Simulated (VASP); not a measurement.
# NbPd3 (I4/mmm) in VASP: single point with r2SCAN

Aim: the single point of NbPd3 with r2SCAN.

Everything below comes from runs of VASP 6.6.1. Logs are shortened: lines on timing, memory, paths and dates and some standing lists are left out, and cuts for length are marked.

**1. Starting point**

The structure is tetragonal, space group I4/mmm (No. 139). The conventional cell has a = 3.901 Å, b = 3.901 Å, c = 8.025 Å, α = 90.00°, β = 90.00°, γ = 90.00°. Nb (site symmetry 4/mmm) is surrounded by 12 Pd at 2.76 to 2.80 Å. Pd (site symmetry -4m2) has 8 Pd at 2.76 to 2.80 Å and 4 Nb at 2.80 Å as nearest neighbours. Around Pd (site symmetry 4/mmm) lie 4 Nb at 2.76 Å and 8 Pd at 2.80 Å.

**2. Single point, r2SCAN**

Contents of POSCAR:

```
NbPd3
1.0
   -1.9504936495      1.9504936495      4.0126606329
    1.9504936495     -1.9504936495      4.0126606329
    1.9504936495      1.9504936495     -4.0126606329
Nb Pd
1 3
Direct
    0.0000000000      0.0000000000      0.0000000000
    0.7500000000      0.2500000000      0.5000000000
    0.2500000000      0.7500000000      0.5000000000
    0.5000000000      0.5000000000      0.0000000000
```

Contents of INCAR.step1:

```
PREC = Accurate
ENCUT = 520
ISMEAR = 0
SIGMA = 0.108
LREAL = F
LASPH = T
NELM = 100
NBANDS = 30
GGA = PE
ALGO = Normal
EDIFF = 1E-4
LWAVE = T
LCHARG = F
```

Contents of INCAR.step2:

```
PREC = Accurate
ENCUT = 520
EDIFF = 1E-6
ISMEAR = 0
SIGMA = 0.108
LREAL = F
LASPH = T
NELM = 100
ALGO = Normal
ISIF = 2
LWAVE = F
LCHARG = F
METAGGA = R2SCAN
LMIXTAU = T
NBANDS = 30
ISTART = 1
```

Contents of KPOINTS:

```
Automatic mesh
0
Gamma
  8 8 8
```

Potentials or basis: VASP PAW PBE potentials, release 64 (Nb_sv, Pd).

On the command line:

```bash
$ cat potpaw_PBE.64/Nb_sv/POTCAR potpaw_PBE.64/Pd/POTCAR > POTCAR
$ cp INCAR.step1 INCAR
$ mpirun -np 1 vasp_std > vasp.out
$ cp INCAR.step2 INCAR
$ mpirun -np 1 vasp_std > vasp.out
```

OUTCAR:

```text
PREC = Accurate
   ENCUT = 520
   EDIFF = 1E-6
   ISMEAR = 0
   LREAL = F
   LASPH = T
   NELM = 100
   ISIF = 2
   METAGGA = R2SCAN
   ISTART = 1

 ion  position               nearest neighbor table
   1  0.000  0.000  0.000-   4 2.76   4 2.76   4 2.76   4 2.76   3 2.80   2 2.80   3 2.80   3 2.80
                             2 2.80   2 2.80   3 2.80   2 2.80
   2  0.750  0.250  0.500-   3 2.76   3 2.76   3 2.76   3 2.76   4 2.80   1 2.80   4 2.80   1 2.80
                             4 2.80   4 2.80   1 2.80   1 2.80
   3  0.250  0.750  0.500-   2 2.76   2 2.76   2 2.76   2 2.76   4 2.80   1 2.80   4 2.80   4 2.80
                             1 2.80   1 2.80   4 2.80   1 2.80
   4  0.500  0.500  0.000-   1 2.76   1 2.76   1 2.76   1 2.76   3 2.80   2 2.80   3 2.80   2 2.80
                             3 2.80   3 2.80   2 2.80   2 2.80

  LATTYP: Found a body centered tetragonal cell.
 ALAT       =     3.9009872990
 C/A-ratio  =     2.0572538823

  Lattice vectors:

 A1 = (  -1.9504936495,   1.9504936495,   4.0126606329)
 A2 = (   1.9504936495,  -1.9504936495,   4.0126606329)
 A3 = (   1.9504936495,   1.9504936495,  -4.0126606329)

Analysis of symmetry for initial positions (statically):
=====================================================================
 Subroutine PRICEL returns:
 Original cell was already a primitive cell.

 Routine SETGRP: Setting up the symmetry group for a
 body centered tetragonal supercell.

 Subroutine GETGRP returns: Found 16 space group operations
 (whereof 16 operations were pure point group operations)
 out of a pool of 16 trial point group operations.

The static configuration has the point symmetry D_4h.

Analysis of symmetry for dynamics (positions and initial velocities):
=====================================================================
 Subroutine PRICEL returns:
 Original cell was already a primitive cell.

 Routine SETGRP: Setting up the symmetry group for a
 body centered tetragonal supercell.

 Subroutine GETGRP returns: Found 16 space group operations
 (whereof 16 operations were pure point group operations)
 out of a pool of 16 trial point group operations.

The dynamic configuration has the point symmetry D_4h.

 Subroutine INISYM returns: Found 16 space group operations
 (whereof 16 operations are pure point group operations),
 and found     1 'primitive' translations

----------------------------------------------------------------------------------------

                                     Primitive cell

  volume of cell :      61.0635

  direct lattice vectors                    reciprocal lattice vectors
    -1.950493650  1.950493650  4.012660633     0.000000000  0.256345362  0.124605604
     1.950493650 -1.950493650  4.012660633     0.256345362  0.000000000  0.124605604
     1.950493650  1.950493650 -4.012660633     0.256345362  0.256345362  0.000000000

  length of vectors
     4.869321956  4.869321956  4.869321956     0.285025439  0.285025439  0.362527087

  position of ions in fractional coordinates (direct lattice)
     0.000000000  0.000000000  0.000000000
     0.750000000  0.250000000  0.500000000
     0.250000000  0.750000000  0.500000000
     0.500000000  0.500000000  0.000000000

  ion indices of the primitive-cell ions
   primitive index   ion index
                 1           1
                 2           2
                 3           3
                 4           4

----------------------------------------------------------------------------------------

 KPOINTS: Automatic mesh

Automatic generation of k-mesh.
 Grid dimensions read from file:
 generate k-points for:    8    8    8

 Generating k-lattice:

  Cartesian coordinates                     Fractional coordinates (reciprocal lattice)
     0.000000000  0.032043170  0.015575700     0.125000000  0.000000000 -0.000000000
     0.032043170  0.000000000  0.015575700     0.000000000  0.125000000 -0.000000000
     0.032043170  0.032043170  0.000000000     0.000000000  0.000000000  0.125000000

  Length of vectors
     0.035628180  0.035628180  0.045315886

  Shift w.r.t. Gamma in fractional coordinates (k-lattice)
     0.000000000  0.000000000  0.000000000

 Subroutine IBZKPT returns following result:
 ===========================================

 Found     59 irreducible k-points:

 Following reciprocal coordinates:
            Coordinates               Weight
  0.000000  0.000000  0.000000      1.000000
  0.125000  0.000000  0.000000      8.000000
  0.250000  0.000000  0.000000      8.000000
  0.375000  0.000000  0.000000      8.000000
  0.500000  0.000000  0.000000      4.000000
  0.125000  0.125000  0.000000      8.000000
[... 16 lines left out ...]
  0.250000  0.125000  0.125000     16.000000
  0.375000  0.125000  0.125000      8.000000
 [... further k-points ...]
   k-points           NKPTS =     59   k-points in BZ     NKDIM =     59   number of bands    NBANDS=     30
   number of dos      NEDOS =    301   number of ions     NIONS =      4
   total plane-waves  NPLWV =  46656
   dimension x,y,z NGX =    36 NGY =   36 NGZ =   36
   dimension x,y,z NGXF=    72 NGYF=   72 NGZF=   72
   ions per type =               1   3
   NGX,Y,Z   is equivalent  to a cutoff of  12.29, 12.29, 12.29 a.u.
   NGXF,Y,Z  is equivalent  to a cutoff of  24.58, 24.58, 24.58 a.u.
 SYSTEM =  unknown system
   PREC   = accura    normal or accurate (medium, high low for compatibility)
   ISTART =      1    job   : 0-new  1-cont  2-samecut
   ICHARG =      0    charge: 1-file 2-atom 10-const
   ISPIN  =      1    spin polarized calculation?
   LNONCOLLINEAR =      F non collinear calculations
   LSORBIT =      F    spin-orbit coupling
   LASPH  =      T    aspherical Exc in radial PAW
   ENCUT  =  520.0 eV  38.22 Ry    6.18 a.u.   9.05  9.05  9.05*2*pi/ulx,y,z
   NELM   =    100;   NELMIN=  2; NELMDL=  0     # of ELM steps
   EDIFF  = 0.1E-05   stopping-criterion for ELM
   LREAL  =      F    real-space projection
   EDIFFG = 0.1E-04   stopping-criterion for IOM
   NSW    =      0    number of steps for IOM
   IBRION =     -1    ionic relax: 0-MD 1-quasi-New 2-CG
   NFREE  =      0    steps in history (QN), initial steepest desc. (CG)
   ISIF   =      2    stress and relaxation
   ISYM   =      2    0-nonsym 1-usesym 2-fastsym
   POTIM  = 0.5000    time-step for ionic-motion
   TEBEG  =    0.0;   TEEND  =   0.0 temperature during run
   PSTRESS=    0.0 pullay stress
   NELECT =      43.0000    total number of electrons
   NUPDOWN=      -1.0000    fix difference up-down
   EMIN   =  10.00;   EMAX   =-10.00  energy-range for DOS
   EFERMI =   0.00;   METHOD = LEGACY
   ISMEAR =     0;   SIGMA  =   0.11  broadening in eV -4-tet -1-fermi 0-gaus
   EFERMI_NEDOS =   21; number of points for ismear=-14 and -15
   IALGO  =     38    algorithm
   IMIX   =      4    mixing-type and parameters
     AMIX     =   0.40;   BMIX     =  1.00
     AMIX_MAG =   1.60;   BMIX_MAG =  1.00
  volume/ion in A,a.u.               =      15.27       103.02
  Fermi-wavevector in a.u.,A,eV,Ry     =   1.456478  2.752344 28.862407  2.121327
  Thomas-Fermi vector in A             =   2.573391
   LORBIT       =      0    0 simple, 1 ext, 2 COOP (PROOUT), +10 PAW based schemes
   METAGGA = R2SCAN    functional components
   LHFCALC =     F    Hartree Fock is set to
   AEXX    =    0.0000 exact exchange contribution
   IVDW    =     0    specifies the selected vdW correction
   LEPSILON=     F    determine dielectric tensor
   LRPA    =     F    only Hartree local field effects (RPA)
 non-spin polarized calculation
 Gauss-broadening in eV      SIGMA  =   0.11
  energy-cutoff  :      520.00
  volume of cell :       61.06
 maximum number of plane-waves:      1664
   NGX = 19   NGY = 19   NGZ = 19

 number of electron      43.0000003 magnetization

 Free energy of the ion-electron system (eV)
  ---------------------------------------------------
  ext. energy  EPLUGINS =         0.00000000
  ---------------------------------------------------
  free energy    TOTEN  =       -95.48875875 eV

  energy without entropy =      -95.48280140  energy(sigma->0) =      -95.48578007

 E-fermi :  11.1058     XC(G=0): -14.2197

 val. band max:       11.0320625187   @ k =   0.5000   0.0000   0.0000
 cond. band min:      11.1264804042   @ k =   0.3750   0.3750   0.0000
 fundamental gap:      0.0944178855
 Fermi energy:        11.1058052046

 k-point     1 :       0.0000    0.0000    0.0000
  band No.  band energies     occupation
      1     -46.5990      2.00000
      2     -21.8952      2.00000
      3     -21.8952      2.00000
      4     -21.8757      2.00000
      5       3.2062      2.00000
      6       4.9234      2.00000
[... 22 lines left out ...]
     29      20.4615      0.00000
     30      20.8240      0.00000

 k-point     2 :       0.1250    0.0000    0.0000
  band No.  band energies     occupation
      1     -46.5985      2.00000
      2     -21.9026      2.00000
      3     -21.8960      2.00000
      4     -21.8762      2.00000
      5       3.4634      2.00000
      6       5.0868      2.00000
[... 22 lines left out ...]
     29      20.0248      0.00000
     30      21.3579      0.00000

 k-point     3 :       0.2500    0.0000    0.0000
  band No.  band energies     occupation
      1     -46.5973      2.00000
      2     -21.9204      2.00000
      3     -21.8981      2.00000
      4     -21.8773      2.00000
      5       4.1783      2.00000
      6       5.5376      2.00000
[... 22 lines left out ...]
     29      20.4226      0.00000
     30      21.9512      0.00000

 k-point     4 :       0.3750    0.0000    0.0000
  band No.  band energies     occupation
      1     -46.5961      2.00000
      2     -21.9381      2.00000
      3     -21.9002      2.00000
      4     -21.8784      2.00000
      5       5.1561      2.00000
      6       6.0443      2.00000
[... 22 lines left out ...]
     29      21.0266      0.00000
     30      21.8880      0.00000

 k-point     5 :       0.5000    0.0000    0.0000
  band No.  band energies     occupation
      1     -46.5957      2.00000
      2     -21.9454      2.00000
      3     -21.9010      2.00000
      4     -21.8789      2.00000
      5       5.9265      2.00000
      6       6.1114      2.00000
[... 22 lines left out ...]
     29      21.5083      0.00000
     30      21.7377      0.00000
[... 526 lines left out ...]
     29      19.5257      0.00000
     30      19.8511      0.00000

 k-point    22 :       0.1250    0.1250    0.1250
  band No.  band energies     occupation
      1     -46.5963      2.00000
      2     -21.9253      2.00000
      3     -21.9114      2.00000
      4     -21.8765      2.00000
      5       4.7638      2.00000
      6       5.6915      2.00000
[... 22 lines left out ...]
     29      19.4622      0.00000
     30      19.5573      0.00000

 k-point    23 :       0.2500    0.1250    0.1250
  band No.  band energies     occupation
      1     -46.5956      2.00000
      2     -21.9338      2.00000
      3     -21.9153      2.00000
      4     -21.8769      2.00000
      5       5.3062      2.00000
      6       5.7385      2.00000
[... 22 lines left out ...]
     29      19.1471      0.00000
     30      19.6900      0.00000

 k-point    24 :       0.3750    0.1250    0.1250
  band No.  band energies     occupation
      1     -46.5952      2.00000
      2     -21.9381      2.00000
      3     -21.9160      2.00000
      4     -21.8770      2.00000
      5       5.5840      2.00000
      6       5.5842      2.00000
[... 22 lines left out ...]
     29      19.0726      0.00000
     30      19.6538      0.00000

 [... further k-points ...]

------------------------ aborting loop because EDIFF is reached ----------------------------------------

  FORCE on cell =-STRESS in cart. coord.  units (eV):
  Direction    XX          YY          ZZ          XY          YZ          ZX
  --------------------------------------------------------------------------------------
  -------------------------------------------------------------------------------------
  Total        0.2115217      0.2115217      0.1885372      0.0000000      0.0000000      0.0000000
  in kB        5.5498843      5.5498843      4.9468199      0.0000000      0.0000000      0.0000000
  external PRESSURE =       5.3488628 kB  Pullay stress =       0.0000000 kB

 VOLUME and BASIS-vectors are now :
 -----------------------------------------------------------------------------
  energy-cutoff  :      520.00
  volume of cell :       61.06
      direct lattice vectors                 reciprocal lattice vectors
    -1.950493650  1.950493650  4.012660633     0.000000000  0.256345362  0.124605604
     1.950493650 -1.950493650  4.012660633     0.256345362  0.000000000  0.124605604
     1.950493650  1.950493650 -4.012660633     0.256345362  0.256345362  0.000000000

 POSITION                                       TOTAL-FORCE (eV/Angst)
 -----------------------------------------------------------------------------------
      0.00000      0.00000      0.00000        -0.000000      0.000000      0.000000
      0.00000      1.95049      2.00633         0.000000     -0.000000     -0.000000
      1.95049      0.00000      2.00633        -0.000000      0.000000      0.000000
      0.00000      0.00000      4.01266        -0.000000      0.000000      0.000000
 -----------------------------------------------------------------------------------
    total drift:                               -0.000000      0.000000      0.000000

  FREE ENERGIE OF THE ION-ELECTRON SYSTEM (eV)
  ---------------------------------------------------
  free  energy   TOTEN  =       -95.4887587514 eV

  energy  without entropy=      -95.4828013970  energy(sigma->0) =      -95.48578007
```

It took 11 min on 1 thread of AMD EPYC 7R43 (Zen 3), shared host; peak memory 0.24 GiB.

Results:

- Free energy: -95.4888 eV
- Pressure: 0.5 GPa
- Band gap on the k mesh: none (metal or under the smearing width)

Levels at points of the mesh, in eV from the Fermi level:
| k point | band 19 | band 20 | band 21 | band 22 | band 23 | band 24 |
| --- | --- | --- | --- | --- | --- | --- |
| (0.00, 0.00, 0.00) | -1.58 | -0.42 | 0.74 | 1.13 | 1.33 | 1.33 |
| (0.50, 0.00, 0.00) | -2.24 | -1.26 | -1.10 | -0.56 | -0.07 | 1.11 |
| (0.50, 0.50, 0.00) | -1.83 | -1.18 | 0.58 | 0.63 | 0.84 | 1.24 |
| (0.50, 0.50, 0.50) | -1.46 | -1.16 | -0.42 | 1.60 | 2.01 | 2.11 |

Caveat: the PAW data sets were made with another functional, which shifts forces and pressure a little.
